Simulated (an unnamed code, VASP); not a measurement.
# BeSe in two plane-wave programs, part 2 of 2

Wanted: the spread between two codes on one cell, functional and k mesh. The cell is taken from a series of VASP runs on this material, whose earlier steps may have relaxed, scaled or displaced it; both programs get it as it stands.

VASP 6.6.1 and the unnamed code.

So far: The structure; the unnamed code: zone-centre phonons, LDA.

## 3. VASP: zone-centre phonons, LDA

Level of this step: LDA; plane waves and PAW (Se, Be) (VASP).

The same cell, functional (in two slightly different forms) and mesh now go to VASP, with its own data sets and cutoff.

Lines of VASP's logs that name or quote its potential files are left out.

File INCAR:

```
SYSTEM = BeSe
PREC = Accurate
ENCUT = 500
EDIFF = 1E-08
NELM = 100
ISMEAR = 0
SIGMA = 0.03
LREAL = .FALSE.
ALGO = Normal
GGA = CA
NBANDS = 10
LORBIT = 11
LWAVE = .FALSE.
LCHARG = .FALSE.
KPAR = 4
IBRION = 8
LEPSILON = .TRUE.
LPEAD = .TRUE.
ISIF = 2
```

File POSCAR:

```
BeSe
1.0
    0.0000000000      2.5181139219      2.5181139219
    2.5181139219      0.0000000000      2.5181139219
    2.5181139219      2.5181139219      0.0000000000
Se Be
1 1
Direct
    0.7500000000      0.7500000000      0.7500000000
    0.0000000000      0.0000000000      0.0000000000
```

File KPOINTS:

```
Automatic mesh
0
Gamma
14 14 14
0 0 0
```

Potentials, in the order of the species: Se and Be (LDA family, release 64).

The run is started by

```bash
$ mpirun -np 4 vasp_std
```

Numbers of over 12 decimals in the logs are rounded to 6 here.

What it wrote:

```text
[banner, memory and clock lines left out]
running    4 mpi-ranks, on    1 nodes
 distrk:  each k-point on    1 cores,    4 groups
 distr:  one band on    1 cores,    1 groups

 POSCAR found type information on POSCAR SeBe
 POSCAR found :  2 types and       2 ions
 LDA part: xc-table for (Slater(with rela. corr.)+CA(PZ))
 , standard interpolation
 POSCAR, INCAR and KPOINTS ok, starting setup
 FFT: planning ... GRIDC
 FFT: planning ... GRID_SOFT
 FFT: planning ... GRID
 WAVECAR not read
 entering main loop
       N       E                     dE             d eps       ncg     rms          rms(c)
DAV:   1     0.199149315122E+02    0.19915E+02   -0.36718E+03  2080   0.661E+02
DAV:   2    -0.917429281844E+01   -0.29089E+02   -0.27936E+02  2842   0.106E+02
DAV:   3    -0.102246855977E+02   -0.10504E+01   -0.10491E+01  2522   0.220E+01
DAV:   4    -0.102289783172E+02   -0.42927E-02   -0.42924E-02  2604   0.156E+00
DAV:   5    -0.102289893330E+02   -0.11016E-04   -0.11016E-04  2492   0.742E-02    0.383E+00
DAV:   6    -0.100691951470E+02    0.15979E+00   -0.90792E-02  2334   0.149E+00    0.230E+00
DAV:   7    -0.100022339700E+02    0.66961E-01   -0.14468E-01  2386   0.191E+00    0.269E-01
DAV:   8    -0.100023841529E+02   -0.15018E-03   -0.29196E-03  2344   0.367E-01    0.174E-02
DAV:   9    -0.100023868869E+02   -0.27340E-05   -0.16051E-05  2652   0.317E-02    0.187E-02
DAV:  10    -0.100023880040E+02   -0.11171E-05   -0.14403E-06  2422   0.835E-03    0.524E-03
DAV:  11    -0.100023879657E+02    0.38275E-07   -0.77779E-08  2514   0.187E-03    0.371E-04
DAV:  12    -0.100023879690E+02   -0.32402E-08   -0.28983E-09  1926   0.366E-04
   1 F= -.10002388E+02 E0= -.10002388E+02  d E =-.187197E-16
 Linear response reoptimize wavefunctions to high precision
DAV:   1    -0.100023879689E+02    0.23192E-10   -0.26923E-10  1900   0.107E-04
 Linear response to external field (no local field effect), progress :
  Direction:   1
       N       E                     dE             d eps       ncg     rms          rms(c)
RMM:   1    -0.587622253444E+00   -0.58762E+00   -0.21731E+00  1214   0.289E+00
RMM:   2    -0.589430111412E+00   -0.18079E-02   -0.44734E-03  1248   0.356E-01
RMM:   3    -0.589440500493E+00   -0.10389E-04   -0.24205E-05  1248   0.244E-02
RMM:   4    -0.589440576713E+00   -0.76220E-07   -0.18719E-07  1247   0.207E-03
RMM:   5    -0.589440577012E+00   -0.29894E-09   -0.70832E-09   912   0.221E-04
 change of polarisation eV/A/(eV/A) component  1 :     1.179     0.565     0.133
 dielectric tensor                  component  1 :     7.680     3.204     0.751
 Linear response to external field (no local field effect), progress :
  Direction:   2
       N       E                     dE             d eps       ncg     rms          rms(c)
RMM:   1    -0.624607794912E+00   -0.62461E+00   -0.23254E+00  1211   0.297E+00
RMM:   2    -0.625330455039E+00   -0.72266E-03   -0.51812E-03  1248   0.381E-01
RMM:   3    -0.625341105667E+00   -0.10651E-04   -0.26320E-05  1248   0.257E-02
RMM:   4    -0.625341191145E+00   -0.85478E-07   -0.19726E-07  1247   0.215E-03
RMM:   5    -0.625341191422E+00   -0.27661E-09   -0.40547E-09   924   0.223E-04
 change of polarisation eV/A/(eV/A) component  2 :     0.566     1.251    -0.189
 dielectric tensor                  component  2 :     3.205     8.087    -1.070
 Linear response to external field (no local field effect), progress :
  Direction:   3
       N       E                     dE             d eps       ncg     rms          rms(c)
RMM:   1    -0.288905334950E+00   -0.28891E+00   -0.95194E-01  1221   0.214E+00
RMM:   2    -0.289164860576E+00   -0.25953E-03   -0.28743E-03  1248   0.288E-01
RMM:   3    -0.289172841375E+00   -0.79808E-05   -0.20874E-05  1248   0.219E-02
RMM:   4    -0.289172834040E+00    0.73358E-08   -0.16738E-07  1245   0.192E-03
RMM:   5    -0.289172834352E+00   -0.31226E-09   -0.66281E-10   845   0.206E-04
 change of polarisation eV/A/(eV/A) component  3 :     0.133    -0.189     0.578
 dielectric tensor                  component  3 :     0.751    -1.071     4.277
 Linear response to external field, progress :
  Direction:   1
       N       E                     dE             d eps       ncg     rms          rms(c)
RMM:   1    -0.500358651991E+00   -0.50036E+00   -0.18167E+00  4975   0.266E+00
RMM:   2    -0.501299643636E+00   -0.94099E-03   -0.41642E-03  5136   0.342E-01    0.124E+00
RMM:   3    -0.472513765824E+00    0.28786E-01   -0.19906E-02 13850   0.681E-01    0.663E-01
RMM:   4    -0.485445805016E+00   -0.12932E-01   -0.16346E-02 19502   0.635E-01    0.123E-01
RMM:   5    -0.492362051789E+00   -0.69162E-02   -0.29145E-04 13733   0.107E-01    0.249E-02
RMM:   6    -0.492382655416E+00   -0.20604E-04   -0.26610E-06 16001   0.104E-02    0.126E-02
RMM:   7    -0.492561496366E+00   -0.17884E-03   -0.17665E-07 15769   0.379E-03    0.554E-04
RMM:   8    -0.492571316938E+00   -0.98206E-05   -0.82820E-09 16492   0.480E-04    0.486E-04
RMM:   9    -0.492571014453E+00    0.30248E-06   -0.40206E-08 15515   0.126E-04    0.131E-05
RMM:  10    -0.492570823159E+00    0.19129E-06    0.56902E-09 11606   0.386E-05    0.850E-06
 change of polarisation eV/A/(eV/A) component  1 :     0.910     0.185     0.113
 dielectric tensor                  component  1 :     6.158     1.046     0.643
 Linear response to external field, progress :
  Direction:   2
       N       E                     dE             d eps       ncg     rms          rms(c)
RMM:   1    -0.500354143691E+00   -0.50035E+00   -0.18166E+00  4975   0.266E+00
RMM:   2    -0.501299532542E+00   -0.94539E-03   -0.41753E-03  5136   0.342E-01    0.124E+00
RMM:   3    -0.472515957234E+00    0.28784E-01   -0.19931E-02 13876   0.681E-01    0.663E-01
RMM:   4    -0.485445950496E+00   -0.12930E-01   -0.16345E-02 19511   0.635E-01    0.123E-01
RMM:   5    -0.492361211633E+00   -0.69153E-02   -0.29104E-04 13735   0.107E-01    0.249E-02
RMM:   6    -0.492383143195E+00   -0.21932E-04   -0.26605E-06 15996   0.104E-02    0.125E-02
RMM:   7    -0.492562177731E+00   -0.17903E-03   -0.17065E-07 15774   0.377E-03    0.552E-04
RMM:   8    -0.492571629458E+00   -0.94517E-05    0.18570E-09 16499   0.479E-04    0.487E-04
RMM:   9    -0.492571394012E+00    0.23545E-06   -0.32701E-08 15518   0.124E-04    0.128E-05
RMM:  10    -0.492571217459E+00    0.17655E-06    0.13854E-08 11591   0.383E-05    0.864E-06
 change of polarisation eV/A/(eV/A) component  2 :     0.129     0.910     0.125
 dielectric tensor                  component  2 :     0.729     6.158     0.706
 Linear response to external field, progress :
  Direction:   3
       N       E                     dE             d eps       ncg     rms          rms(c)
RMM:   1    -0.500359272428E+00   -0.50036E+00   -0.18167E+00  4975   0.266E+00
RMM:   2    -0.501299666770E+00   -0.94039E-03   -0.41707E-03  5136   0.342E-01    0.124E+00
RMM:   3    -0.472514257397E+00    0.28785E-01   -0.19902E-02 13838   0.681E-01    0.663E-01
RMM:   4    -0.485446346329E+00   -0.12932E-01   -0.16345E-02 19499   0.635E-01    0.123E-01
RMM:   5    -0.492362400670E+00   -0.69161E-02   -0.29152E-04 13736   0.107E-01    0.249E-02
RMM:   6    -0.492383634384E+00   -0.21234E-04   -0.26833E-06 16003   0.104E-02    0.126E-02
RMM:   7    -0.492562127317E+00   -0.17849E-03   -0.17835E-07 15773   0.379E-03    0.554E-04
RMM:   8    -0.492571811751E+00   -0.96844E-05    0.81247E-09 16497   0.480E-04    0.486E-04
RMM:   9    -0.492571812320E+00   -0.56893E-09    0.74275E-10 15540   0.125E-04    0.127E-05
 change of polarisation eV/A/(eV/A) component  3 :     0.110     0.188     0.910
 dielectric tensor                  component  3 :     0.624     1.065     6.158
 Linear response DOF=           2
 Linear response progress:
  Degree of freedom:   1/  2
       N       E                     dE             d eps       ncg     rms          rms(c)
RMM:   1    -0.793353931894E-01   -0.79335E-01    0.72123E-02 18906   0.163E+00
RMM:   2    -0.788675048045E-01    0.46789E-03   -0.13142E-03 13878   0.242E-01    0.102E-01
RMM:   3    -0.791592593353E-01   -0.29175E-03   -0.68581E-05 14590   0.389E-02    0.575E-02
RMM:   4    -0.797207074037E-01   -0.56145E-03   -0.62358E-05 14247   0.368E-02    0.861E-03
RMM:   5    -0.797180430148E-01    0.26644E-05   -0.44512E-06 14708   0.653E-03    0.393E-03
RMM:   6    -0.797146633227E-01    0.33797E-05   -0.76015E-08 15316   0.751E-04    0.321E-03
RMM:   7    -0.797086363000E-01    0.60270E-05    0.13791E-07 15142   0.482E-04    0.755E-04
RMM:   8    -0.797067293530E-01    0.19069E-05    0.37919E-08 15422   0.146E-04    0.183E-04
RMM:   9    -0.797062913916E-01    0.43796E-06    0.27896E-09 14799   0.734E-05    0.289E-05
RMM:  10    -0.797062716108E-01    0.19781E-07   -0.15039E-08 16044   0.437E-05    0.360E-06
RMM:  11    -0.797062674388E-01    0.41719E-08   -0.45207E-08 14935   0.364E-05    0.722E-07
 first order change of Fermi-energy   0.23891E-03
 force on displaced ion       1 direction 1 :  -8.758   0.000   0.000
 Born effective charge ion    1 direction 1 :  -1.437   0.000   0.000
 Linear response progress:
  Degree of freedom:   2/  2
       N       E                     dE             d eps       ncg     rms          rms(c)
RMM:   1    -0.104300241156E-01   -0.10430E-01   -0.90811E-03 20362   0.598E-01
RMM:   2    -0.896843395357E-02    0.14616E-02   -0.32384E-04 13701   0.133E-01    0.672E-02
RMM:   3    -0.894847317028E-02    0.19961E-04   -0.88904E-06 14434   0.371E-02    0.369E-02
RMM:   4    -0.903500953769E-02   -0.86536E-04   -0.28995E-05 14014   0.414E-02    0.333E-03
RMM:   5    -0.903578629587E-02   -0.77676E-06    0.62151E-06 14866   0.513E-03    0.705E-04
RMM:   6    -0.903628089166E-02   -0.49460E-06   -0.36313E-07 14692   0.545E-04    0.320E-04
RMM:   7    -0.903539317041E-02    0.88772E-06   -0.39272E-07 14985   0.332E-04    0.395E-05
RMM:   8    -0.903539001155E-02    0.31589E-08    0.66961E-08 15293   0.564E-05    0.124E-05
 first order change of Fermi-energy   0.42254E-04
 force on displaced ion       2 direction 1 :  -8.758   0.000   0.000
 Born effective charge ion    2 direction 1 :   1.437   0.000   0.000
 Born effective charges drift removed
 Linear response finished
```

From OUTCAR (step 3):

```text
ion  position               nearest neighbor table
   1  0.750  0.750  0.750-   2 2.18   2 2.18   2 2.18   2 2.18
   2  0.000  0.000  0.000-   1 2.18   1 2.18   1 2.18   1 2.18

  LATTYP: Found a face centered cubic cell.
 ALAT       =     5.0362278438

 Subroutine GETGRP returns: Found 24 space group operations
 (whereof 24 operations were pure point group operations)

The static configuration has the point symmetry T_d .

 Found    104 irreducible k-points:

   k-points           NKPTS =    104   k-points in BZ     NKDIM =    104   number of bands    NBANDS=     10

   dimension x,y,z NGX =    28 NGY =   28 NGZ =   28
   dimension x,y,z NGXF=    56 NGYF=   56 NGZF=   56

   ENCUT  =  500.0 eV  36.75 Ry    6.06 a.u.   6.49  6.49  6.49*2*pi/ulx,y,z

   NELECT =       8.0000    total number of electrons

 k-points in reciprocal lattice and weights: Automatic mesh
   0.00000000  0.00000000  0.00000000       0.000
   0.07142857  0.00000000  0.00000000       0.003
   0.14285714  0.00000000  0.00000000       0.003
   0.21428571  0.00000000  0.00000000       0.003
   0.28571429  0.00000000  0.00000000       0.003
   0.35714286  0.00000000  0.00000000       0.003
   0.42857143  0.00000000  0.00000000       0.003
   0.50000000  0.00000000  0.00000000       0.001
   0.07142857  0.07142857  0.00000000       0.002
[...]
-0.28571429  0.42857143  0.21428571       0.009
  -0.28571429  0.50000000  0.21428571       0.004

 average (electrostatic) potential at core
       1 -59.6280       2 -32.4784

  Total        0.5384924      0.5384924      0.5384924      0.0000000     -0.0000000     -0.0000000
  in kB       27.0168085     27.0168085     27.0168085      0.0000000     -0.0000000     -0.0000000
  external PRESSURE =      27.0168085 kB  Pullay stress =       0.0000000 kB

  energy-cutoff  :      500.00
  volume of cell :       31.93
      direct lattice vectors                 reciprocal lattice vectors
     0.000000000  2.518113922  2.518113922    -0.198561310  0.198561310  0.198561310
     2.518113922  0.000000000  2.518113922     0.198561310 -0.198561310  0.198561310
     2.518113922  2.518113922  0.000000000     0.198561310  0.198561310 -0.198561310

 POSITION                                       TOTAL-FORCE (eV/Angst)
 -----------------------------------------------------------------------------------
      3.77717      3.77717      3.77717        -0.000000     -0.000000      0.000000
      0.00000      0.00000      0.00000         0.000000      0.000000     -0.000000
 -----------------------------------------------------------------------------------
    total drift:                                0.000000      0.000000      0.000000

 MACROSCOPIC STATIC DIELECTRIC TENSOR (including local field effects in DFT)
 ------------------------------------------------------
           6.158107    -0.000000    -0.000000
           0.000000     6.158107    -0.000000
           0.000000     0.000000     6.158107
 ------------------------------------------------------

 PIEZOELECTRIC TENSOR (including local field effects)  for field in x, y, z        (C/m^2)
          XX          YY          ZZ          XY          YZ          ZX
  --------------------------------------------------------------------------------
  x    -0.00000     0.00000    -0.00000     0.00000     0.56948     0.00000
  y    -0.00000    -0.00000     0.00000     0.00000     0.00000     0.56948
  z    -0.00000    -0.00000     0.00000     0.56948     0.00000     0.00000

 BORN EFFECTIVE CHARGES (including local field effects) (in |e|, cummulative output)
 ---------------------------------------------------------------------------------
 ion    1
    1    -1.43765     0.00000     0.00000
    2    -0.00000    -1.43765    -0.00000
    3     0.00000    -0.00000    -1.43765
 ion    2
    1     1.43765    -0.00000    -0.00000
    2     0.00000     1.43765     0.00000
    3    -0.00000     0.00000     1.43765

 Eigenvectors and eigenvalues of the dynamical matrix
 ----------------------------------------------------

   1 f  =   16.266224 THz   102.203701 2PiTHz  542.582835 cm-1    67.271668 meV
             X         Y         Z           dx          dy          dz
      3.777171  3.777171  3.777171    -0.320082    0.000000    0.000000
      0.000000  0.000000  0.000000     0.947390    0.000000    0.000000

   2 f  =   16.266224 THz   102.203701 2PiTHz  542.582835 cm-1    67.271668 meV
             X         Y         Z           dx          dy          dz
      3.777171  3.777171  3.777171     0.000000    0.000000   -0.320082
      0.000000  0.000000  0.000000     0.000000    0.000000    0.947390

   3 f  =   16.266224 THz   102.203701 2PiTHz  542.582835 cm-1    67.271668 meV
             X         Y         Z           dx          dy          dz
      3.777171  3.777171  3.777171    -0.000000    0.320082    0.000000
      0.000000  0.000000  0.000000     0.000000   -0.947390    0.000000

   4 f/i=    0.000016 THz     0.000099 2PiTHz    0.000524 cm-1     0.000065 meV
             X         Y         Z           dx          dy          dz
      3.777171  3.777171  3.777171     0.947390    0.000000    0.000000
      0.000000  0.000000  0.000000     0.320082    0.000000    0.000000

   5 f/i=    0.000016 THz     0.000099 2PiTHz    0.000524 cm-1     0.000065 meV
             X         Y         Z           dx          dy          dz
      3.777171  3.777171  3.777171     0.000000    0.000000    0.947390
      0.000000  0.000000  0.000000     0.000000    0.000000    0.320082

   6 f/i=    0.000016 THz     0.000099 2PiTHz    0.000524 cm-1     0.000065 meV
             X         Y         Z           dx          dy          dz
      3.777171  3.777171  3.777171    -0.000000   -0.947390    0.000000
      0.000000  0.000000  0.000000     0.000000   -0.320082    0.000000

 MACROSCOPIC STATIC DIELECTRIC TENSOR IONIC CONTRIBUTION
 ------------------------------------------------------
           1.337268    -0.000000    -0.000000
          -0.000000     1.337268     0.000000
          -0.000000     0.000000     1.337268
 ------------------------------------------------------

 ELASTIC MODULI CONTR FROM IONIC RELAXATION (kBar)
 Direction    XX          YY          ZZ          XY          YZ          ZX
 --------------------------------------------------------------------------------
 XX           0.0000      0.0000      0.0000      0.0000      0.0000      0.0000
 YY           0.0000      0.0000      0.0000      0.0000      0.0000      0.0000
 ZZ           0.0000      0.0000      0.0000      0.0000      0.0000      0.0000
 XY           0.0000      0.0000      0.0000   -190.7188      0.0000      0.0000
 YZ           0.0000      0.0000      0.0000      0.0000   -190.7188      0.0000
 ZX           0.0000      0.0000      0.0000      0.0000      0.0000   -190.7188
 --------------------------------------------------------------------------------

 PIEZOELECTRIC TENSOR IONIC CONTR  for field in x, y, z        (C/m^2)
          XX          YY          ZZ          XY          YZ          ZX
  --------------------------------------------------------------------------------
  x     0.00000     0.00000     0.00000     0.00000    -0.47520     0.00000
  y     0.00000     0.00000     0.00000    -0.00000    -0.00000    -0.47520
  z     0.00000     0.00000     0.00000    -0.47520     0.00000    -0.00000
```

## 4. Side by side

Known differences besides the potentials themselves: the two LDA forms differ slightly; the data sets hold 18 valence electrons in the unnamed code (default PAW (the set named soft_2) files) and 8 in VASP; the cutoff is 420 eV in the unnamed code and 500 eV in VASP; VASP's log shows a relativistic correction to its local exchange, the unnamed code's none. Total energies have different zeros and are not compared.

The two programs side by side:

```tsv
quantity	unnamed code	VASP	difference
ε∞ xx	6.15	6.16	-0.10 %
ε∞ yy	6.15	6.16	-0.10 %
ε∞ zz	6.15	6.16	-0.10 %
Born charge of Se1 (mean of the diagonal) (e)	-1.44	-1.44	-0.01
Born charge of Be2 (mean of the diagonal) (e)	1.44	1.44	+0.01
optical mode 1 to 3 (cm⁻¹)	541.5	542.6	-0.21 %
```

Modes are paired by rising frequency and degeneracy, not by their patterns, so a pair may still set unlike modes beside each other.

## 5. Further runs

Further runs change the set-up of one program: the unnamed code's method, potentials or start, or VASP's data sets, cutoff or form of LDA. The table gives the unnamed code less VASP for each quantity, since a change that brings one quantity closer may part another.

```tsv
run	optical mode 1 to 3 (%)
as above	-0.21
The unnamed code's all-electron LAPW method	-0.17
```

The further unnamed-code run took 53 s on 4 threads of Arm Neoverse V1, shared host.

## 6. Summary of results

```
r.m.s. difference of the optical zone-centre modes, each program's sorted by frequency (zone-centre phonons, LDA) : 1.1 cm⁻¹
```

The r.m.s. difference of the optical zone-centre modes, each program's sorted by frequency is 1.1 cm⁻¹ (zone-centre phonons, LDA). For zone-centre phonons, LDA, no further run moves any of the tabulated differences by more than a quarter of its size. Such differences can come from data sets, numerical settings and the points named under the comparisons, not from the functional's error against experiment.

[Lines on the potential files, build, host, timing and source positions are cut from VASP's logs without a mark.]

[Logs are printed without paths, hosts, clocks, repeated set-up lines and the standing remarks that a program may print on its own settings, such as how far it seeks lower states.]

[Hosts, paths, dates, database ids (printed as entryN), source tags and the programs' standing remarks are cut or masked in the printed files.]
